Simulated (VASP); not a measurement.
# Al₂O₃, relaxation of the atoms: which settings are enough?

Al₂O₃, P1 (no. 1), 10 atoms in the cell. PBE, relaxation of the atoms; PAW potentials Al, O (PBE set). VASP 6.6.1.

Wanted: energy within 1 meV/atom; two shortest distances of each atom within 0.01 Å.

POSCAR:
```
Al2O3
1.0
    2.8843249500      0.0000000000      0.0000000000
   -1.4421624700      2.4978986800      0.0000000000
    0.0000000000      0.0000000000     18.6735089200
Al O
4 6
Direct
    0.0307920000      0.0184210000      0.4254990000
   -0.0076500000      0.0207430000      0.9259290000
    0.0062580000      0.0117500000      0.0756180000
    0.0185560000     -0.0035800000      0.5762930000
    0.3244810000      0.6577800000      0.3863220000
    0.3593650000      0.6634000000      0.8870250000
    0.6554150000      0.3218320000     -0.0007010000
    0.6890890000      0.3648580000      0.5030040000
    0.2531100000      0.6099050000      0.1097790000
    0.3372520000      0.6682240000      0.6112340000
```

The series start from Force threshold EDIFFG (eV/Å): -0.02; Electronic threshold EDIFF (eV): 1e-6; Relaxation method: conjugate gradient, POTIM 0.5; Mixing and least electronic steps: default. Each series keeps the choices made before it, and each single choice may use up half of a tolerance.

## Force threshold EDIFFG (eV/Å)

| Force threshold EDIFFG (eV/Å) | Energy less reference (meV/atom) | Two shortest distances of each atom, largest deviation (Å) |
|---|---|---|
| -0.1 | 0.1 | 0.010 |
| -0.05 | 0.0 | 0.007 |
| -0.03 | 0.0 | 0.004 |
| -0.02 | 0.0 | 0.002 |
| -0.01 | 0.0 | 0.000 |
| -0.005 (reference) | 0.0 | 0.000 |
| -0.002 | no result | no result |

Chosen: -0.03, the loosest value from which every tighter one stays within half of the tolerance (runs without a result left aside).

## Electronic threshold EDIFF (eV)

| Electronic threshold EDIFF (eV) | Energy less reference (meV/atom) | Two shortest distances of each atom, largest deviation (Å) | Time (s) |
|---|---|---|---|
| 0.001 | 0.0 | 0.005 | 56 |
| 0.0001 | 0.0 | 0.002 | 53 |
| 1e-5 | 0.0 | 0.000 | 77 |
| 1e-6 | 0.0 | 0.001 | 85 |
| 1e-7 (reference) | 0.0 | 0.000 | 91 |

Chosen: 0.001, the loosest value from which every tighter one stays within half of the tolerance.

## Relaxation method

| Relaxation method | Energy less reference (meV/atom) | Two shortest distances of each atom, largest deviation (Å) |
|---|---|---|
| conjugate gradient, POTIM 0.5 | 0.0 | 0.000 |
| conjugate gradient, POTIM 0.2 | 0.0 | 0.005 |
| conjugate gradient, POTIM 1.0 | 0.0 | 0.008 |
| quasi-Newton, POTIM 0.5 | 0.0 | 0.009 |
| quasi-Newton, POTIM 0.3, 10 steps kept | 0.0 | 0.001 |
| quasi-Newton, POTIM 0.5, at least 5 electronic steps | 0.0 | 0.005 |
| damped dynamics, POTIM 0.2, SMASS 0.4 | no result | no result |
| damped dynamics, POTIM 0.4, SMASS 0.8 | 0.0 | 0.009 |
| velocity quench, POTIM 0.1 | 0.0 | 0.007 |

Chosen: quasi-Newton, POTIM 0.3, 10 steps kept; it ran faster than the first row here, though the host's load varied.

## Mixing and least electronic steps

| Mixing and least electronic steps | Energy less reference (meV/atom) | Two shortest distances of each atom, largest deviation (Å) | SCF iterations | Time (s) |
|---|---|---|---|---|
| default | 0.0 | 0.000 | 43 | 29 |
| MAXMIX 40 | 0.0 | 0.006 | 58 | 42 |
| NELMIN 4 | 0.0 | 0.008 | 46 | 27 |
| NELMIN 4, MAXMIX 40 | 0.0 | 0.003 | 50 | 31 |
| ALGO Fast | 0.0 | 0.007 | 61 | 42 |

Chosen: default; no other choice that stays within half of the tolerance saves 30 % of the time.

## All choices together

| Input | Energy less reference (meV/atom) | Two shortest distances of each atom, largest deviation (Å) | Time (s) |
|---|---|---|---|
| program defaults (naive) | 0.0 | 0.006 | 47 |
| chosen settings | 0.0 | 0.002 | 29 |
| reference settings throughout | 0.0 | 0.000 | 109 |

The tolerance is met.

## The input

INCAR:
```
PREC = Normal
ENCUT = 500
EDIFF = 0.001
ISMEAR = 0
SIGMA = 0.05
LREAL = F
LASPH = T
NELM = 100
ALGO = Normal
LWAVE = F
LCHARG = F
IBRION = 1
NSW = 150
ISIF = 2
EDIFFG = -0.03
POTIM = 0.3
KPAR = 8
NFREE = 10
```

KPOINTS:
```
k-points
0
Gamma
  6 6 1
```

Commands:
```
cat potpaw_PBE.64/Al/POTCAR potpaw_PBE.64/O/POTCAR > POTCAR
mpirun -np 8 vasp_std > vasp.out
```

The naive input happens to agree within the tolerance here, in 47 s.

Limits: the start was distorted on purpose (atoms moved at random), so the space group given is the start's and not the crystal's.

The chosen input took VASP 6.6.1 29 s on 8 cores (AMD EPYC 7R43 (Zen 3)), a shared host.

## An input that fails: ionic step far too long

VASP's message: internal error in: us.F  at line: 1398 internal ERROR SETYLM_AUG: -10 -20 1072693248 0 -11 0 -21 If you are not a developer, you should not encounter this problem. Please submit a bug ….

Changes against the starting input:
```
- NELM = 100
- IBRION = 2
- NSW = 150
- POTIM = 0.5
+ NELM = 60
+ IBRION = 3
+ NSW = 30
+ POTIM = 5.0
+ SMASS = 0.4
```
